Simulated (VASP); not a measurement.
# AuS (P6_3mc) in VASP: further runs

Runs on AuS. Level: PBEsol. Tasks: single point.

Program: VASP 6.6.1. These are calculated values, not measurements. Logs are shortened: lines on timing, memory, paths and dates and some standing lists are left out, and cuts for length are marked.

**1. The cell of the first run**

The structure is hexagonal, space group P6_3mc (No. 186). The conventional cell has a = 3.933 Å, b = 3.933 Å, c = 6.818 Å, α = 90.00°, β = 90.00°, γ = 120.00°. S (site symmetry 3m) has 4 Au at 2.42 to 2.48 Å within 3.2 Å. Au (site symmetry 3m) has 4 S at 2.42 to 2.48 Å within 3.2 Å.

**2. Single point, PBEsol**

Contents of INCAR:

```
  PREC = Accurate
  ENCUT = 520
  EDIFF = 1E-6
  ISMEAR = 1
  SIGMA = 0.1
  LREAL = F
  LASPH = T
  NELM = 80
  ALGO = Normal
  ISIF = 2
  LWAVE = F
  LCHARG = F
  GGA = PS
  ISYM = 0
  NBANDS = 25
```

Contents of KPOINTS:

```
Automatic mesh
0
Gamma
  5 5 3
  0.5 0.5 0.5
```

Contents of POSCAR:

```
AuS
1.0
    3.9331160000      0.0000000000      0.0000000000
   -1.9665580000      3.4061790000      0.0000000000
    0.0000000000      0.0000000000      6.8181750000
S Au
2 2
Direct
    0.3333333333      0.6666666667      0.3646850000
    0.6666666667      0.3333333333      0.8646850000
    0.3333333333      0.6666666667      0.0103140000
    0.6666666667      0.3333333333      0.5103140000
```

Potentials or basis: VASP PAW PBE potentials, release 64 (S, Au).

The run is started by

```
$ cat potpaw_PBE.64/S/POTCAR potpaw_PBE.64/Au/POTCAR > POTCAR
$ mpirun -np 1 vasp_std > vasp.out
```

OUTCAR:

```text
PREC = Accurate
   ENCUT = 520
   EDIFF = 1E-6
   ISMEAR = 1
   LREAL = F
   LASPH = T
   NELM = 80
   ISIF = 2
   GGA = PS
   ISYM = 0

 ion  position               nearest neighbor table
   1  0.333  0.667  0.365-   3 2.42   4 2.48   4 2.48   4 2.48
   2  0.667  0.333  0.865-   4 2.42   3 2.48   3 2.48   3 2.48
   3  0.333  0.667  0.010-   1 2.42   2 2.48   2 2.48   2 2.48
   4  0.667  0.333  0.510-   2 2.42   1 2.48   1 2.48   1 2.48

IMPORTANT INFORMATION: All symmetrisations will be switched off!
NOSYMM: (Re-)initialisation of all symmetry stuff for point group C_1.

----------------------------------------------------------------------------------------

                                     Primitive cell

  volume of cell :      91.3424

  direct lattice vectors                    reciprocal lattice vectors
     3.933116000  0.000000000  0.000000000     0.254251337  0.146792051  0.000000000
    -1.966558000  3.406179000  0.000000000     0.000000000  0.293584101  0.000000000
     0.000000000  0.000000000  6.818175000     0.000000000  0.000000000  0.146666813

  length of vectors
     3.933116000  3.933116544  6.818175000     0.293584142  0.293584101  0.146666813

  position of ions in fractional coordinates (direct lattice)
     0.333333333  0.666666667  0.364685000
     0.666666667  0.333333333  0.864685000
     0.333333333  0.666666667  0.010314000
     0.666666667  0.333333333  0.510314000

  ion indices of the primitive-cell ions
   primitive index   ion index
                 1           1
                 2           2
                 3           3
                 4           4

----------------------------------------------------------------------------------------

 KPOINTS: Automatic mesh

Automatic generation of k-mesh.
 Grid dimensions read from file:
 generate k-points for:    5    5    3

 Generating k-lattice:

  Cartesian coordinates                     Fractional coordinates (reciprocal lattice)
     0.050850267  0.029358410  0.000000000     0.200000000  0.000000000  0.000000000
     0.000000000  0.058716820  0.000000000     0.000000000  0.200000000  0.000000000
     0.000000000  0.000000000  0.048888938     0.000000000  0.000000000  0.333333333

  Length of vectors
     0.058716828  0.058716820  0.048888938

  Shift w.r.t. Gamma in fractional coordinates (k-lattice)
     0.500000000  0.500000000  0.500000000

 Subroutine IBZKPT returns following result:
 ===========================================

 Found    114 irreducible k-points:

 Following reciprocal coordinates:
            Coordinates               Weight
  0.100000  0.100000  0.166667      2.000000
 -0.100000  0.200000  0.166667      2.000000
 -0.200000  0.100000  0.166667      2.000000
 -0.100000 -0.100000  0.166667      2.000000
  0.100000 -0.200000  0.166667      2.000000
  0.200000 -0.100000  0.166667      2.000000
[... 16 lines left out ...]
  0.100000  0.400000  0.166667      2.000000
 -0.400000  0.500000  0.166667      2.000000
 [... further k-points ...]
   k-points           NKPTS =    114   k-points in BZ     NKDIM =    114   number of bands    NBANDS=     25
   number of dos      NEDOS =    301   number of ions     NIONS =      4
   total plane-waves  NPLWV =  48600
   dimension x,y,z NGX =    30 NGY =   30 NGZ =   54
   dimension x,y,z NGXF=    60 NGYF=   60 NGZF=  108
   ions per type =               2   2
   NGX,Y,Z   is equivalent  to a cutoff of  12.68, 12.68, 13.17 a.u.
   NGXF,Y,Z  is equivalent  to a cutoff of  25.36, 25.36, 26.33 a.u.
 SYSTEM =  unknown system
   PREC   = accura    normal or accurate (medium, high low for compatibility)
   ISTART =      0    job   : 0-new  1-cont  2-samecut
   ICHARG =      2    charge: 1-file 2-atom 10-const
   ISPIN  =      1    spin polarized calculation?
   LNONCOLLINEAR =      F non collinear calculations
   LSORBIT =      F    spin-orbit coupling
   LASPH  =      T    aspherical Exc in radial PAW
   ENCUT  =  520.0 eV  38.22 Ry    6.18 a.u.   7.31  7.31 12.68*2*pi/ulx,y,z
   NELM   =     80;   NELMIN=  2; NELMDL= -5     # of ELM steps
   EDIFF  = 0.1E-05   stopping-criterion for ELM
   LREAL  =      F    real-space projection
   EDIFFG = 0.1E-04   stopping-criterion for IOM
   NSW    =      0    number of steps for IOM
   IBRION =     -1    ionic relax: 0-MD 1-quasi-New 2-CG
   NFREE  =      0    steps in history (QN), initial steepest desc. (CG)
   ISIF   =      2    stress and relaxation
   ISYM   =      0    0-nonsym 1-usesym 2-fastsym
   POTIM  = 0.5000    time-step for ionic-motion
   TEBEG  =    0.0;   TEEND  =   0.0 temperature during run
   PSTRESS=    0.0 pullay stress
   NELECT =      34.0000    total number of electrons
   NUPDOWN=      -1.0000    fix difference up-down
   EMIN   =  10.00;   EMAX   =-10.00  energy-range for DOS
   EFERMI =   0.00;   METHOD = LEGACY
   ISMEAR =     1;   SIGMA  =   0.10  broadening in eV -4-tet -1-fermi 0-gaus
   EFERMI_NEDOS =   21; number of points for ismear=-14 and -15
   IALGO  =     38    algorithm
   IMIX   =      4    mixing-type and parameters
     AMIX     =   0.40;   BMIX     =  1.00
     AMIX_MAG =   1.60;   BMIX_MAG =  1.00
  volume/ion in A,a.u.               =      22.84       154.10
  Fermi-wavevector in a.u.,A,eV,Ry     =   1.177634  2.225406 18.868858  1.386822
  Thomas-Fermi vector in A             =   2.313977
   LORBIT       =      0    0 simple, 1 ext, 2 COOP (PROOUT), +10 PAW based schemes
   GGA     = PS    functional components
   LHFCALC =     F    Hartree Fock is set to
   AEXX    =    0.0000 exact exchange contribution
   IVDW    =     0    specifies the selected vdW correction
   LEPSILON=     F    determine dielectric tensor
   LRPA    =     F    only Hartree local field effects (RPA)
 non-spin polarized calculation
 Methfessel and Paxton  Order N= 1 SIGMA  =   0.10
  energy-cutoff  :      520.00
  volume of cell :       91.34
 maximum number of plane-waves:      2472
 NGX is ok and might be reduce to    30
   NGX = 15   NGY = 15   NGZ = 25

 number of electron      34.0000004 magnetization

 Free energy of the ion-electron system (eV)
  ---------------------------------------------------
  ext. energy  EPLUGINS =         0.00000000
  ---------------------------------------------------
  free energy    TOTEN  =       -15.75475235 eV

  energy without entropy =      -15.75742901  energy(sigma->0) =      -15.75564457

 E-fermi :   4.2078     XC(G=0): -10.0081

 val. band max:        4.1526945944   @ k =   0.3000   0.1000   0.1667
 cond. band min:       4.2778870564   @ k =   0.0000  -0.1000   0.1667
 fundamental gap:      0.1251924620
 Fermi energy:         4.2078074390

 k-point     1 :       0.1000    0.1000    0.1667
  band No.  band energies     occupation
      1      -9.2262      2.00000
      2      -8.7409      2.00000
      3      -1.5010      2.00000
      4      -1.4434      2.00000
      5      -1.2153      2.00000
      6      -1.0797      2.00000
[... 17 lines left out ...]
     24      11.7953      0.00000
     25      12.3600      0.00000

 k-point     2 :      -0.1000    0.2000    0.1667
  band No.  band energies     occupation
      1      -9.2262      2.00000
      2      -8.7409      2.00000
      3      -1.5010      2.00000
      4      -1.4434      2.00000
      5      -1.2153      2.00000
      6      -1.0797      2.00000
[... 17 lines left out ...]
     24      11.7953      0.00000
     25      12.3600      0.00000

 k-point     3 :      -0.2000    0.1000    0.1667
  band No.  band energies     occupation
      1      -9.2262      2.00000
      2      -8.7409      2.00000
      3      -1.5010      2.00000
      4      -1.4434      2.00000
      5      -1.2153      2.00000
      6      -1.0797      2.00000
[... 17 lines left out ...]
     24      11.7953      0.00000
     25      12.3600      0.00000

 k-point     4 :      -0.1000   -0.1000    0.1667
  band No.  band energies     occupation
      1      -9.2262      2.00000
      2      -8.7409      2.00000
      3      -1.5010      2.00000
      4      -1.4434      2.00000
      5      -1.2153      2.00000
      6      -1.0797      2.00000
[... 17 lines left out ...]
     24      11.7953      0.00000
     25      12.3600      0.00000

 k-point     5 :       0.1000   -0.2000    0.1667
  band No.  band energies     occupation
      1      -9.2262      2.00000
      2      -8.7409      2.00000
      3      -1.5010      2.00000
      4      -1.4434      2.00000
      5      -1.2153      2.00000
      6      -1.0797      2.00000
[... 17 lines left out ...]
     24      11.7953      0.00000
     25      12.3600      0.00000

 k-point     6 :       0.2000   -0.1000    0.1667
  band No.  band energies     occupation
      1      -9.2262      2.00000
      2      -8.7409      2.00000
      3      -1.5010      2.00000
      4      -1.4434      2.00000
      5      -1.2153      2.00000
      6      -1.0797      2.00000
[... 17 lines left out ...]
     24      11.7953      0.00000
     25      12.3599      0.00000
[... 393 lines left out ...]
 k-point    21 :       0.4000    0.5000    0.1667
  band No.  band energies     occupation
      1      -8.7468      2.00000
      2      -8.5586      2.00000
      3      -1.5349      2.00000
      4      -1.4400      2.00000
      5      -1.0826      2.00000
      6      -0.9283      2.00000
[... 17 lines left out ...]
     24      12.7586      0.00000
     25      13.0569      0.00000

 k-point    22 :       0.5000   -0.1000    0.1667
  band No.  band energies     occupation
      1      -8.7468      2.00000
      2      -8.5586      2.00000
      3      -1.5349      2.00000
      4      -1.4399      2.00000
      5      -1.0826      2.00000
      6      -0.9283      2.00000
[... 17 lines left out ...]
     24      12.7586      0.00000
     25      13.0569      0.00000

 k-point    23 :       0.1000    0.4000    0.1667
  band No.  band energies     occupation
      1      -8.7468      2.00000
      2      -8.5586      2.00000
      3      -1.5349      2.00000
      4      -1.4400      2.00000
      5      -1.0826      2.00000
      6      -0.9283      2.00000
[... 17 lines left out ...]
     24      12.7586      0.00000
     25      13.0569      0.00000

 k-point    24 :      -0.4000    0.5000    0.1667
  band No.  band energies     occupation
      1      -8.7468      2.00000
      2      -8.5586      2.00000
      3      -1.5349      2.00000
      4      -1.4399      2.00000
      5      -1.0826      2.00000
      6      -0.9283      2.00000
[... 17 lines left out ...]
     24      12.7586      0.00000
     25      13.0569      0.00000

 [... further k-points ...]

------------------------ aborting loop because EDIFF is reached ----------------------------------------

  FORCE on cell =-STRESS in cart. coord.  units (eV):
  Direction    XX          YY          ZZ          XY          YZ          ZX
  --------------------------------------------------------------------------------------
  -------------------------------------------------------------------------------------
  Total       -2.5884701     -2.5884683     -3.7702010      0.0000003     -0.0000012     -0.0000060
  in kB      -45.4026683    -45.4026356    -66.1306392      0.0000050     -0.0000209     -0.0001054
  external PRESSURE =     -52.3119810 kB  Pullay stress =       0.0000000 kB

 VOLUME and BASIS-vectors are now :
 -----------------------------------------------------------------------------
  energy-cutoff  :      520.00
  volume of cell :       91.34
      direct lattice vectors                 reciprocal lattice vectors
     3.933116000  0.000000000  0.000000000     0.254251337  0.146792051  0.000000000
    -1.966558000  3.406179000  0.000000000     0.000000000  0.293584101  0.000000000
     0.000000000  0.000000000  6.818175000     0.000000000  0.000000000  0.146666813

 POSITION                                       TOTAL-FORCE (eV/Angst)
 -----------------------------------------------------------------------------------
     -0.00000      2.27079      2.48649        -0.000000      0.000001     -0.101034
      1.96656      1.13539      5.89557         0.000000      0.000000     -0.100899
     -0.00000      2.27079      0.07032        -0.000000     -0.000001      0.100959
      1.96656      1.13539      3.47941        -0.000000     -0.000000      0.100974
 -----------------------------------------------------------------------------------
    total drift:                               -0.000001      0.000001      0.000092

  FREE ENERGIE OF THE ION-ELECTRON SYSTEM (eV)
  ---------------------------------------------------
  free  energy   TOTEN  =       -15.7547523457 eV

  energy  without entropy=      -15.7574290055  energy(sigma->0) =      -15.75564457
```

Wall time 2.3 min (1 thread of Intel Xeon 6975P-C (Granite Rapids), shared host); peak memory 0.36 GiB.

Results:

* Free energy: -15.7548 eV
* Pressure: -5.2 GPa
* Largest force: 0.101 eV/Å
* Band gap on the k mesh: zero (bands 17 and 18 overlap by 1.55 eV)

Forces in eV/Å, atoms in the order of the input:
```
S    0.000  0.000 -0.101
S    0.000  0.000 -0.101
Au   0.000  0.000  0.101
Au   0.000  0.000  0.101
```

Stress tensor (GPa, compression positive):
```
-4.54  0.00  0.00
 0.00 -4.54  0.00
 0.00  0.00 -6.61
```

Levels at points of the mesh, in eV from the Fermi level:
| k point | band 15 | band 16 | band 17 | band 18 | band 19 | band 20 |
| --- | --- | --- | --- | --- | --- | --- |
| (0.50, 0.50, 0.50) | -0.93 | -0.93 | -0.55 | -0.55 | 3.43 | 3.43 |
| (0.50, 0.00, 0.50) | -0.93 | -0.93 | -0.55 | -0.55 | 3.43 | 3.43 |
| (0.00, 0.50, 0.50) | -0.93 | -0.93 | -0.55 | -0.55 | 3.43 | 3.43 |

Caveat: the k points lie up to 0.37 Å⁻¹ apart, too coarse for converged energies and pressures of a metal; the PAW data sets were made with another functional, which shifts forces and pressure a little; spin-orbit coupling is left out, which moves the levels of the heavy elements.

**3. Single point, PBEsol**

Contents of INCAR:

```
PREC = Accurate
ENCUT = 520
EDIFF = 1E-6
ISMEAR = 1
SIGMA = 0.05
LREAL = F
LASPH = T
NELM = 80
ALGO = Normal
ISIF = 2
LWAVE = F
LCHARG = F
GGA = PS
ISYM = 0
NBANDS = 25
```

KPOINTS is that of step 2.

POSCAR is that of step 2.

Potentials or basis: VASP PAW PBE potentials, release 64 (S, Au).

The run is started by

```
$ cat potpaw_PBE.64/S/POTCAR potpaw_PBE.64/Au/POTCAR > POTCAR
$ mpirun -np 1 vasp_std > vasp.out
```

Run time: 2.2 min. Hardware: 1 thread of Intel Xeon 6975P-C (Granite Rapids), shared host; peak memory 0.36 GiB.

Results (log left out):

```
Free energy            : -15.7558 eV
Pressure               : -5.2 GPa
Largest force          : 0.095 eV/Å
Band gap on the k mesh : zero (bands 17 and 18 overlap by 1.55 eV)
```

Forces in eV/Å, atoms in the order of the input:
```
S    0.000  0.000 -0.095
S    0.000  0.000 -0.095
Au   0.000  0.000  0.095
Au   0.000  0.000  0.095
```

Stress tensor (GPa, compression positive):
```
-4.52  0.00  0.00
 0.00 -4.52  0.00
 0.00  0.00 -6.69
```

Levels at points of the mesh, in eV from the Fermi level:
| k point | band 13 | band 14 | band 15 | band 16 | band 17 | band 18 | band 19 | band 20 | band 21 | band 22 |
| --- | --- | --- | --- | --- | --- | --- | --- | --- | --- | --- |
| (0.50, 0.50, 0.50) | -3.05 | -3.05 | -0.90 | -0.90 | -0.52 | -0.52 | 3.46 | 3.46 | 6.18 | 6.18 |
| (0.50, 0.00, 0.50) | -3.05 | -3.05 | -0.90 | -0.90 | -0.52 | -0.52 | 3.46 | 3.46 | 6.18 | 6.18 |
| (0.00, 0.50, 0.50) | -3.05 | -3.05 | -0.90 | -0.90 | -0.52 | -0.52 | 3.46 | 3.46 | 6.18 | 6.18 |

Caveat: the k points lie up to 0.37 Å⁻¹ apart, too coarse for converged energies and pressures of a metal; the PAW data sets were made with another functional, which shifts forces and pressure a little; spin-orbit coupling is left out, which moves the levels of the heavy elements.

**4. Single point, PBEsol**

INCAR, as its differences from that of step 3:

```diff
@@ -4,6 +4,6 @@
 ISMEAR = 1
-SIGMA = 0.05
+SIGMA = 0.025
 LREAL = F
 LASPH = T
-NELM = 80
+NELM = 100
 ALGO = Normal
```

KPOINTS is that of step 3.

POSCAR is that of step 3.

The run is started by

```
$ cat potpaw_PBE.64/S/POTCAR potpaw_PBE.64/Au/POTCAR > POTCAR
$ mpirun -np 1 vasp_std > vasp.out
```

It took 2 min on 1 thread of Intel Xeon 6975P-C (Granite Rapids), shared host; peak memory 0.36 GiB.

It converged, with:

```yaml
Free_energy: -15.7561 eV
Pressure: -5.2 GPa
Largest_force: 0.107 eV/Å
Band_gap_on_the_k_mesh: zero (bands 17 and 18 overlap by 1.55 eV)
```

Forces on the atoms (eV/Å):
```
S    0.000  0.000 -0.107
S    0.000  0.000 -0.107
Au   0.000  0.000  0.107
Au   0.000  0.000  0.107
```

Stress tensor (GPa, compression positive):
```
-4.49  0.00  0.00
 0.00 -4.49  0.00
 0.00  0.00 -6.75
```

Levels at points of the mesh, in eV from the Fermi level:
```tsv
k point	band 14	band 15	band 16	band 17	band 18	band 19	band 20	band 21
(0.50, 0.50, 0.50)	-3.04	-0.88	-0.88	-0.51	-0.51	3.48	3.48	6.20
(0.50, 0.00, 0.50)	-3.04	-0.88	-0.88	-0.51	-0.51	3.48	3.48	6.20
(0.00, 0.50, 0.50)	-3.04	-0.88	-0.88	-0.51	-0.51	3.48	3.48	6.20
```

Caveat: the k points lie up to 0.37 Å⁻¹ apart, too coarse for converged energies and pressures of a metal; the PAW data sets were made with another functional, which shifts forces and pressure a little; spin-orbit coupling is left out, which moves the levels of the heavy elements.

**5. Summary**

```tsv
smearing	gap on the mesh (eV)	pressure (GPa)	largest force (eV/Å)
methfessel-paxton 0.1 eV	none	-5.2	0.10
methfessel-paxton 0.05 eV	none	-5.2	0.10
methfessel-paxton 0.025 eV	none	-5.2	0.11
```

Alike in all rows: task single point; level PBEsol; potentials or basis VASP PAW PBE potentials, release 64 (S, Au); no spin polarisation; cell as given; k mesh 5 × 5 × 3, shifted; cutoff (eV) 520.

Caveats: all runs use coarse meshes; the PAW data sets were made with another functional, which shifts forces and pressure a little; spin-orbit coupling is left out, which moves the levels of the heavy elements.

Total energies depend on the potentials used, so only differences within one code and one set of settings carry meaning.

The gap in the log of VASP goes by the Fermi energy; the results here count the filled bands.